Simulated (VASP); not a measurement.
# Rb6As2F11 (a cell with a defect) in VASP: a series of runs

The runs below take Rb6As2F11 (a cell with a defect) through molecular dynamics, single point, with PBE+D3(BJ).

All numbers are computed with VASP 6.6.1; they aren't measurements. Logs are shortened: lines on timing, memory, paths and dates and some standing lists are left out, and cuts for length are marked.

## 1. Starting point

The cell holds a defect, 19 atoms: a = 9.051 Å, b = 9.015 Å, c = 8.928 Å, α = 77.32°, β = 77.18°, γ = 77.26°.

## 2. Molecular dynamics, PBE+D3(BJ)

The input, INCAR:

```
PREC = Accurate
ENCUT = 520
EDIFF = 1E-5
ISMEAR = -1
SIGMA = 0.05
LREAL = Auto
LASPH = True
NELM = 100
ALGO = Normal
ISIF = 2
LWAVE = False
LCHARG = False
GGA = PE
IVDW = 12
IBRION = 0
NSW = 40
POTIM = 2.0
TEBEG = 1400.0
TEEND = 1400.0
ISYM = 0
NELMIN = 4
RANDOM_SEED = 256181 0 0
MDALGO = 1
ANDERSEN_PROB = 0.0
```

The input, KPOINTS:

```
regular mesh
0
Gamma
  1 1 1
```

The input, POSCAR:

```
Rb6As2F11
1.0
   -3.2022850000      5.0842190000      6.7691670000
    5.6342910000     -1.9246210000      6.7691670000
    5.5298650000      7.0088400000      0.0000000000
Rb As F
6 2 11
Direct
    0.2500000000      0.2500000000      0.7500000000
    0.2500000000      0.7500000000      0.2500000000
    0.7500000000      0.2500000000      0.2500000000
    0.7500000000      0.7500000000      0.2500000000
    0.7500000000      0.2500000000      0.7500000000
    0.2500000000      0.7500000000      0.7500000000
    0.0000000000      0.0000000000      0.0000000000
    0.5000000000      0.5000000000      0.5000000000
    0.0240535000      0.7584715000      0.0267775000
    0.4759465000      0.7415285000      0.4732225000
    0.7564395000      0.0371065000      0.0344385000
    0.7435605000      0.4628935000      0.4655615000
    0.0298295000      0.0342505000      0.7535195000
    0.4701705000      0.4657495000      0.7464805000
    0.5240535000      0.2584715000      0.5267775000
    0.9759465000      0.2415285000      0.9732225000
    0.2564395000      0.5371065000      0.5344385000
    0.2435605000      0.9628935000      0.9655615000
    0.5298295000      0.5342505000      0.2535195000
```

Potentials or basis: VASP PAW PBE potentials, release 64 (Rb_sv, As, F).

The run is started by

```
cat potpaw_PBE.64/Rb_sv/POTCAR potpaw_PBE.64/As/POTCAR potpaw_PBE.64/F/POTCAR > POTCAR
mpirun -np 1 vasp_gam > vasp.out
```

OUTCAR:

```text
PREC = Accurate
   ENCUT = 520
   EDIFF = 1E-5
   ISMEAR = -1
   LREAL = Auto
   LASPH = True
   NELM = 100
   ISIF = 2
   GGA = PE
   IVDW = 12
   IBRION = 0
   NSW = 40
   POTIM = 2.0
   TEBEG = 1400.0
   ISYM = 0
   NELMIN = 4
 IVDW          = 12

 ion  position               nearest neighbor table
   1  0.250  0.250  0.750-  15 2.82  16 2.82  17 2.87  18 2.87  13 3.07  14 3.07   7 3.60   8 3.60
                             6 4.51   6 4.51   5 4.53   5 4.53   2 5.60   2 5.60   3 5.61   3 5.61
   2  0.250  0.750  0.250-  17 2.83  18 2.83  19 2.83  10 3.14   9 3.14   8 3.60   7 3.60   6 4.46
                             6 4.46   4 4.53   4 4.53   1 5.60   1 5.60   3 5.64   3 5.64
   3  0.750  0.250  0.250-  15 2.84  16 2.84  19 2.88  12 2.99  11 2.99   8 3.59   7 3.59   5 4.46
                             5 4.46   4 4.51   4 4.51   1 5.61   1 5.61   2 5.64   2 5.64
   4  0.750  0.750  0.250-   9 2.82  10 2.82  11 2.87  12 2.87  19 3.07   8 3.60   7 3.60   3 4.51
                             3 4.51   2 4.53   2 4.53   5 5.60   5 5.60   6 5.61   6 5.61
   5  0.750  0.250  0.750-  11 2.83  12 2.83  13 2.83  14 2.83  15 3.14  16 3.14   7 3.60   8 3.60
                             3 4.46   3 4.46   1 4.53   1 4.53   4 5.60   4 5.60   6 5.64   6 5.64
   6  0.250  0.750  0.750-   9 2.84  10 2.84  13 2.88  14 2.88  17 2.99  18 2.99   7 3.59   8 3.59
                             2 4.46   2 4.46   1 4.51   1 4.51   4 5.61   4 5.61   5 5.64   5 5.64
   7  0.000  0.000  0.000-   9 2.11  16 2.11  13 2.12  11 2.12  18 2.12   6 3.59   3 3.59   2 3.60
                             5 3.60   4 3.60   1 3.60
   8  0.500  0.500  0.500-  10 2.11  15 2.11  14 2.12  19 2.12  17 2.12  12 2.12   3 3.59   6 3.59
                             5 3.60   2 3.60   1 3.60   4 3.60
   9  0.024  0.758  0.027-   7 2.11   4 2.82   6 2.84   2 3.14
  10  0.476  0.742  0.473-   8 2.11   4 2.82   6 2.84   2 3.14
  11  0.756  0.037  0.034-   7 2.12   5 2.83   4 2.87   3 2.99
  12  0.744  0.463  0.466-   8 2.12   5 2.83   4 2.87   3 2.99
  13  0.030  0.034  0.754-   7 2.12   5 2.83   6 2.88   1 3.07
  14  0.470  0.466  0.746-   8 2.12   5 2.83   6 2.88   1 3.07
  15  0.524  0.258  0.527-   8 2.11   1 2.82   3 2.84   5 3.14
  16  0.976  0.242  0.973-   7 2.11   1 2.82   3 2.84   5 3.14
  17  0.256  0.537  0.534-   8 2.12   2 2.83   1 2.87   6 2.99
  18  0.244  0.963  0.966-   7 2.12   2 2.83   1 2.87   6 2.99
  19  0.530  0.534  0.254-   8 2.12   2 2.83   3 2.88   4 3.07

IMPORTANT INFORMATION: All symmetrisations will be switched off!
NOSYMM: (Re-)initialisation of all symmetry stuff for point group C_1.

----------------------------------------------------------------------------------------

                                     Primitive cell

  volume of cell :     681.6015

  direct lattice vectors                    reciprocal lattice vectors
    -3.202285000  5.084219000  6.769167000    -0.069606662  0.054918566  0.073551386
     5.634291000 -1.924621000  6.769167000     0.069606662 -0.054918566  0.074177279
     5.529865000  7.008840000  0.000000000     0.069606662  0.087758396 -0.032985231

  length of vectors
     9.051272504  9.015044256  8.927667392     0.115199577  0.115600194  0.116767499

  position of ions in fractional coordinates (direct lattice)
     0.250000000  0.250000000  0.750000000
     0.250000000  0.750000000  0.250000000
     0.750000000  0.250000000  0.250000000
     0.750000000  0.750000000  0.250000000
     0.750000000  0.250000000  0.750000000
     0.250000000  0.750000000  0.750000000
[... 11 lines left out ...]
     0.243560500  0.962893500  0.965561500
     0.529829500  0.534250500  0.253519500

  ion indices of the primitive-cell ions
   primitive index   ion index
                 1           1
                 2           2
                 3           3
                 4           4
                 5           5
                 6           6
[... 11 lines left out ...]
                18          18
                19          19

----------------------------------------------------------------------------------------

 KPOINTS: regular mesh

Automatic generation of k-mesh.
 Grid dimensions read from file:
 generate k-points for:    1    1    1

 Generating k-lattice:

  Cartesian coordinates                     Fractional coordinates (reciprocal lattice)
    -0.069606662  0.054918566  0.073551386     1.000000000  0.000000000  0.000000000
     0.069606662 -0.054918566  0.074177279     0.000000000  1.000000000  0.000000000
     0.069606662  0.087758396 -0.032985231     0.000000000 -0.000000000  1.000000000

  Length of vectors
     0.115199577  0.115600194  0.116767499

  Shift w.r.t. Gamma in fractional coordinates (k-lattice)
     0.000000000  0.000000000  0.000000000

 Subroutine IBZKPT returns following result:
 ===========================================

 Found      1 irreducible k-points:

 Following reciprocal coordinates:
            Coordinates               Weight
  0.000000  0.000000  0.000000      1.000000
   k-points           NKPTS =      1   k-points in BZ     NKDIM =      1   number of bands    NBANDS=     84
   number of dos      NEDOS =    301   number of ions     NIONS =     19
   total plane-waves  NPLWV = 343000
   dimension x,y,z NGX =    70 NGY =   70 NGZ =   70
   dimension x,y,z NGXF=   140 NGYF=  140 NGZF=  140
   ions per type =               6   2  11
   NGX,Y,Z   is equivalent  to a cutoff of  12.86, 12.91, 13.04 a.u.
   NGXF,Y,Z  is equivalent  to a cutoff of  25.71, 25.82, 26.07 a.u.
 SYSTEM =  unknown system
   PREC   = accura    normal or accurate (medium, high low for compatibility)
   ISTART =      0    job   : 0-new  1-cont  2-samecut
   ICHARG =      2    charge: 1-file 2-atom 10-const
   ISPIN  =      1    spin polarized calculation?
   LNONCOLLINEAR =      F non collinear calculations
   LSORBIT =      F    spin-orbit coupling
   LASPH  =      T    aspherical Exc in radial PAW
   ENCUT  =  520.0 eV  38.22 Ry    6.18 a.u.  16.83 16.76 16.60*2*pi/ulx,y,z
   NELM   =    100;   NELMIN=  4; NELMDL= -5     # of ELM steps
   EDIFF  = 0.1E-04   stopping-criterion for ELM
   LREAL  =      T    real-space projection
   EDIFFG = 0.1E-03   stopping-criterion for IOM
   NSW    =     40    number of steps for IOM
   IBRION =      0    ionic relax: 0-MD 1-quasi-New 2-CG
   NFREE  =      0    steps in history (QN), initial steepest desc. (CG)
   ISIF   =      2    stress and relaxation
   ISYM   =      0    0-nonsym 1-usesym 2-fastsym
   POTIM  = 2.0000    time-step for ionic-motion
   TEBEG  = 1400.0;   TEEND  =1400.0 temperature during run
   PSTRESS=    0.0 pullay stress
   NELECT =     141.0000    total number of electrons
   NUPDOWN=      -1.0000    fix difference up-down
   EMIN   =  10.00;   EMAX   =-10.00  energy-range for DOS
   EFERMI =   0.00;   METHOD = LEGACY
   ISMEAR =    -1;   SIGMA  =   0.05  broadening in eV -4-tet -1-fermi 0-gaus
   EFERMI_NEDOS =   21; number of points for ismear=-14 and -15
   IALGO  =     38    algorithm
   IMIX   =      4    mixing-type and parameters
     AMIX     =   0.40;   BMIX     =  1.00
     AMIX_MAG =   1.60;   BMIX_MAG =  1.00
  volume/ion in A,a.u.               =      35.87       242.09
  Fermi-wavevector in a.u.,A,eV,Ry     =   0.968213  1.829658 12.754603  0.937437
  Thomas-Fermi vector in A             =   2.098164
   LORBIT       =      0    0 simple, 1 ext, 2 COOP (PROOUT), +10 PAW based schemes
   GGA     = PE    functional components
   LHFCALC =     F    Hartree Fock is set to
   AEXX    =    0.0000 exact exchange contribution
   IVDW    =    12    specifies the selected vdW correction
   LEPSILON=     F    determine dielectric tensor
   LRPA    =     F    only Hartree local field effects (RPA)
 molecular dynamics for ions
 non-spin polarized calculation
  energy-cutoff  :      520.00
  volume of cell :      681.60
 maximum number of plane-waves:      9163
 NGX is ok and might be reduce to    70
   NGX = 33   NGY = 33   NGZ = 33

--------------------------------------- Ionic step        1  -------------------------------------------

 number of electron     140.9999984 magnetization

 Free energy of the ion-electron system (eV)
  ---------------------------------------------------
  ext. energy  EPLUGINS =         0.00000000
  ---------------------------------------------------
  free energy    TOTEN  =       -78.88922060 eV

  energy without entropy =      -78.81972930  energy(sigma->0) =      -78.85447495

------------------------ aborting loop because EDIFF is reached ----------------------------------------

 Edisp (eV)   -1.46587

 E8    (eV) :    -0.6792
[... 182 lines left out ...]
  ENERGY OF THE ELECTRON-ION-THERMOSTAT SYSTEM (eV)
  ---------------------------------------------------
% ion-electron   TOTEN  =       -80.365123  see above
  kinetic energy EKIN   =         3.279370
  kin. lattice  EKIN_LAT=         0.000000  (temperature 1409.45 K)
  nose potential ES     =         0.000000
  nose kinetic   EPS    =         0.000000
  ---------------------------------------------------
  total energy   ETOTAL =       -77.085753 eV

 E-fermi :   0.0561     XC(G=0):  -5.6660

 val. band max:       -2.5711955145   @ k =   0.0000   0.0000   0.0000
 cond. band min:       0.0560877877   @ k =   0.0000   0.0000   0.0000
 fundamental gap:      2.6272833022
 Fermi energy:         0.0560877874

 k-point     1 :       0.0000    0.0000    0.0000
  band No.  band energies     occupation
      1     -28.2311      2.00000
      2     -27.8376      2.00000
      3     -27.7280      2.00000
      4     -27.6519      2.00000
      5     -27.6323      2.00000
      6     -26.6648      2.00000
[... 74 lines left out ...]
     81       3.2979      0.00000
     82       3.3722      0.00000
 [bands above 82 left out]

[... ionic steps 4 to 37 ...]

--------------------------------------- Ionic step       38  -------------------------------------------

 number of electron     141.0000000 magnetization

------------------------ aborting loop because EDIFF is reached ----------------------------------------
[... 129 lines left out ...]
--------------------------------------- Ionic step       40  -------------------------------------------

 number of electron     140.9999968 magnetization

 Free energy of the ion-electron system (eV)
  ---------------------------------------------------
  ext. energy  EPLUGINS =         0.00000000
  ---------------------------------------------------
  free energy    TOTEN  =       -77.36819673 eV

  energy without entropy =      -77.29888201  energy(sigma->0) =      -77.33353937

 E-fermi :  -0.8494     XC(G=0):  -5.6965

 val. band max:       -0.8494149539   @ k =   0.0000   0.0000   0.0000
 cond. band min:       1.1156990615   @ k =   0.0000   0.0000   0.0000
 fundamental gap:      1.9651140153
 Fermi energy:        -0.8494149538

 k-point     1 :       0.0000    0.0000    0.0000
  band No.  band energies     occupation
      1     -28.1848      2.00000
      2     -28.0424      2.00000
      3     -27.7247      2.00000
      4     -27.7074      2.00000
      5     -27.5696      2.00000
      6     -27.4558      2.00000
[... 74 lines left out ...]
     81       3.1545      0.00000
     82       3.4125      0.00000
 [bands above 82 left out]

------------------------ aborting loop because EDIFF is reached ----------------------------------------

 Edisp (eV)   -1.45431

 E8    (eV) :    -0.6750
[... 48 lines left out ...]
  ENERGY OF THE ELECTRON-ION-THERMOSTAT SYSTEM (eV)
  ---------------------------------------------------
% ion-electron   TOTEN  =       -78.822506  see above
  kinetic energy EKIN   =         1.744523
  kin. lattice  EKIN_LAT=         0.000000  (temperature  749.79 K)
  nose potential ES     =         0.000000
  nose kinetic   EPS    =         0.000000
  ---------------------------------------------------
  total energy   ETOTAL =       -77.077984 eV
```

It took 39 min on 1 thread of Intel Xeon Platinum 8559C (Emerald Rapids), shared host; peak memory 0.83 GiB.

What came out:

* Dispersion energy per atom: -0.077 eV

Step by step:
| step | potential energy change (eV) | largest force (eV/Å) | pressure (GPa) | volume (Å³) | temperature (K) |
| --- | --- | --- | --- | --- | --- |
| 1 | 0.0000 | 1.1132 | -0.78 | 681.60 | 1405 |
| 2 | -0.0149 | 0.9361 | -0.75 | 681.60 | 1412 |
| 3 | -0.0100 | 0.8095 | -0.89 | 681.60 | 1410 |
| 4 | 0.0169 | 0.7047 | -0.66 | 681.60 | 1398 |
| 5 | 0.0674 | 0.6587 | -0.60 | 681.60 | 1376 |
| 6 | 0.1416 | 0.8183 | -0.47 | 681.60 | 1344 |
| 7 | 0.2389 | 1.0277 | -0.37 | 681.60 | 1303 |
| 8 | 0.3568 | 1.2479 | -0.22 | 681.60 | 1252 |
| 9 | 0.4911 | 1.4597 | -0.12 | 681.60 | 1195 |
| 10 | 0.6359 | 1.6641 | 0.02 | 681.60 | 1132 |
| 11 | 0.7848 | 1.8444 | 0.10 | 681.60 | 1068 |
| 12 | 0.9304 | 1.9857 | 0.20 | 681.60 | 1006 |
| 13 | 1.0660 | 2.0745 | 0.25 | 681.60 | 948 |
| 14 | 1.1857 | 2.1138 | 0.30 | 681.60 | 897 |
| 15 | 1.2861 | 2.1002 | 0.30 | 681.60 | 854 |
| 16 | 1.3653 | 2.0381 | 0.28 | 681.60 | 820 |
| 17 | 1.4237 | 1.9350 | 0.24 | 681.60 | 795 |
| 18 | 1.4637 | 1.8052 | 0.17 | 681.60 | 778 |
| 19 | 1.4880 | 1.6595 | 0.09 | 681.60 | 767 |
| 20 | 1.5000 | 1.5129 | -0.01 | 681.60 | 762 |
| 21 | 1.5025 | 1.3715 | -0.12 | 681.60 | 761 |
| 22 | 1.4980 | 1.3217 | -0.22 | 681.60 | 763 |
| 23 | 1.4883 | 1.2775 | -0.33 | 681.60 | 767 |
| 24 | 1.4744 | 1.2729 | -0.42 | 681.60 | 773 |
| 25 | 1.4573 | 1.2803 | -0.52 | 681.60 | 781 |
| 26 | 1.4381 | 1.2857 | -0.59 | 681.60 | 789 |
| 27 | 1.4172 | 1.2835 | -0.66 | 681.60 | 798 |
| 28 | 1.3960 | 1.2813 | -0.70 | 681.60 | 807 |
| 29 | 1.3756 | 1.2809 | -0.74 | 681.60 | 816 |
| 30 | 1.3577 | 1.2812 | -0.74 | 681.60 | 824 |
| 31 | 1.3439 | 1.2957 | -0.73 | 681.60 | 830 |
| 32 | 1.3360 | 1.3276 | -0.69 | 681.60 | 833 |
| 33 | 1.3353 | 1.3844 | -0.64 | 681.60 | 834 |
| 34 | 1.3428 | 1.4628 | -0.55 | 681.60 | 830 |
| 35 | 1.3593 | 1.5627 | -0.47 | 681.60 | 824 |
| 36 | 1.3842 | 1.6826 | -0.35 | 681.60 | 813 |
| 37 | 1.4163 | 1.8052 | -0.24 | 681.60 | 799 |
| 38 | 1.4534 | 1.9142 | -0.10 | 681.60 | 784 |
| 39 | 1.4932 | 1.9939 | 0.02 | 681.60 | 767 |
| 40 | 1.5326 | 2.0753 | 0.15 | 681.60 | 750 |

## 3. Single point, PBE+D3(BJ)

The input, INCAR:

```
PREC = Accurate ; ENCUT = 520
EDIFF = 1E-7 ; ISMEAR = -1
SIGMA = 0.05 ; LREAL = Auto
LASPH = T ; NELM = 100
ALGO = Normal ; ISIF = 2
LWAVE = F ; LCHARG = F
GGA = PE ; IVDW = 12
NBANDS = 86
```

KPOINTS is that of step 2.

The input, POSCAR:

```
Rb6As2F11
1.0
   -3.2022850000      5.0842190000      6.7691670000
    5.6342910000     -1.9246210000      6.7691670000
    5.5298650000      7.0088400000      0.0000000000
Rb As F
6 2 11
Direct
    0.2586898119      0.2463944917      0.6911814732
    0.2520178386      0.8392685781      0.3154958662
    0.7052249854      0.3142505276      0.2505400173
    0.7317305445      0.8099214786      0.3092257133
    0.8349555183      0.0918941221      0.6787520684
    0.1891768206      0.7645298911      0.7156981609
   -0.0117032514     -0.0217868368      0.0308282810
    0.5331164514      0.5074251692      0.5220579076
   -0.0677380391      0.7940460176      0.0037427971
    0.4509991132      0.7068981584      0.5293362069
    0.7169303255      0.0173550009      0.0622315557
    0.7439675249      0.4851645086      0.5161858419
    0.1483450569      0.0435840239      0.5229201937
    0.4456902125      0.4383772067      0.7532520833
    0.6559442556      0.0667295977      0.4679040951
    1.0316523433      0.1379598113      1.1289134728
    0.1977063494      0.5616928499      0.5263729057
    0.2011536439      0.9282910869      0.9329502945
    0.5476394388      0.6127396743      0.2771033159
```

Potentials or basis: VASP PAW PBE potentials, release 64 (Rb_sv, As, F).

The run is started by

```
cat potpaw_PBE.64/Rb_sv/POTCAR potpaw_PBE.64/As/POTCAR potpaw_PBE.64/F/POTCAR > POTCAR
mpirun -np 1 vasp_gam > vasp.out
```

Wall time 3.1 min (1 thread of Intel Xeon Platinum 8559C (Emerald Rapids), shared host); peak memory 0.64 GiB.

The run converged. Its results:

- Free energy: -78.3171 eV
- Pressure: -0.9 GPa
- Largest force: 1.859 eV/Å
- Band gap on the k mesh: none (metal or under the smearing width)
- Dispersion energy per atom: -0.076 eV

Forces in eV/Å, atoms in the order of the input:
```
Rb  -0.169 -0.222 -0.231
Rb  -0.086 -0.498  0.099
Rb  -1.033 -0.111 -0.235
Rb   0.272  0.015  0.193
Rb  -0.019 -0.180 -0.180
Rb   0.402  0.297 -0.530
As   0.911 -0.638 -0.185
As   0.399 -0.899 -1.577
F   -1.279  0.141 -0.294
F   -0.150  1.075  0.763
F    0.290 -0.082  0.858
F    0.702 -0.258 -0.126
F    0.262  0.264 -0.312
F   -0.735 -0.711  1.127
F    0.210  0.212  0.298
F    0.267 -0.085  0.240
F   -0.223  0.371  0.267
F   -0.069  0.313  0.170
F    0.050  0.996 -0.344
```

Stress tensor (GPa, compression positive):
```
-0.33  0.24  0.38
 0.24 -1.49  0.40
 0.38  0.40 -0.77
```

Levels at points of the mesh, in eV from the Fermi level:
| k point | band 69 | band 70 | band 71 | band 72 | band 73 | band 74 |
| --- | --- | --- | --- | --- | --- | --- |
| (0.00, 0.00, 0.00) | -2.51 | -2.10 | 0.00 | 0.86 | 1.79 | 2.01 |

Caveat: an odd number of electrons without spin polarisation forces a metal; a magnetic or distorted state may lie lower.

[end of part 1 of 2]
